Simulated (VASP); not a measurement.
K2AlH2OF5, 22 atoms in the cell. The structure is monoclinic, space group P2_1/m (No. 11). Conventional cell: a = 6.133 Å, b = 7.475 Å, c = 6.142 Å, α = 90.00°, β = 97.17°, γ = 90.00°. K (site symmetry m) is surrounded by 7 F at 2.69 to 3.04 Å and 1 O at 2.82 Å. Around K (site symmetry m) lie 7 F at 2.69 to 3.04 Å and 1 O at 2.82 Å. Al (site symmetry -1) has 6 F at 1.77 to 1.87 Å as nearest neighbours. H (site symmetry 1) has 1 O at 0.76 Å as nearest neighbours. Around O (site symmetry m) lie 2 H at 0.76 Å. F (site symmetry m) has 2 Al at 1.87 Å as nearest neighbours. F (site symmetry 1) has 1 Al at 1.77 Å as nearest neighbours. Around F (site symmetry 1) lie 1 Al at 1.78 Å and 1 H at 1.99 Å. 

| Quantity | Value |
| --- | --- |
| Program | VASP 6.6.1 |
| Task | electric field gradients |
| Functional | PBE |
| Potentials or basis | VASP PAW PBE potentials, release 64 (K_sv, Al, H, O, F) |
| Cutoff | 520 eV |
| k mesh | 4 × 3 × 4 |
| Occupations | fermi-dirac, width 0.02 eV |
| Spin | no spin polarisation |
| Dipole correction | no |
| Further INCAR settings | LREAL = Auto; ALGO = Fast; EDIFF = 1e-08; NBANDS = 81 |

Potentials or basis: VASP PAW PBE potentials, release 64 (K_sv, Al, H, O, F).

Run with:

```sh
$ cat potpaw_PBE.64/K_sv/POTCAR potpaw_PBE.64/Al/POTCAR potpaw_PBE.64/H/POTCAR potpaw_PBE.64/O/POTCAR potpaw_PBE.64/F/POTCAR > POTCAR
$ mpirun -np 1 vasp_std > vasp.out
```

Hardware: 1 thread of Intel(R) Xeon(R) 6975P-C (Granite Rapids) (shared host).

Estimate the wall time of this run.

Run time: 12 min on 1 thread of Intel(R) Xeon(R) 6975P-C (Granite Rapids) (shared host), peak memory 0.52 GiB. Counts: scf iterations 30, k points 20.
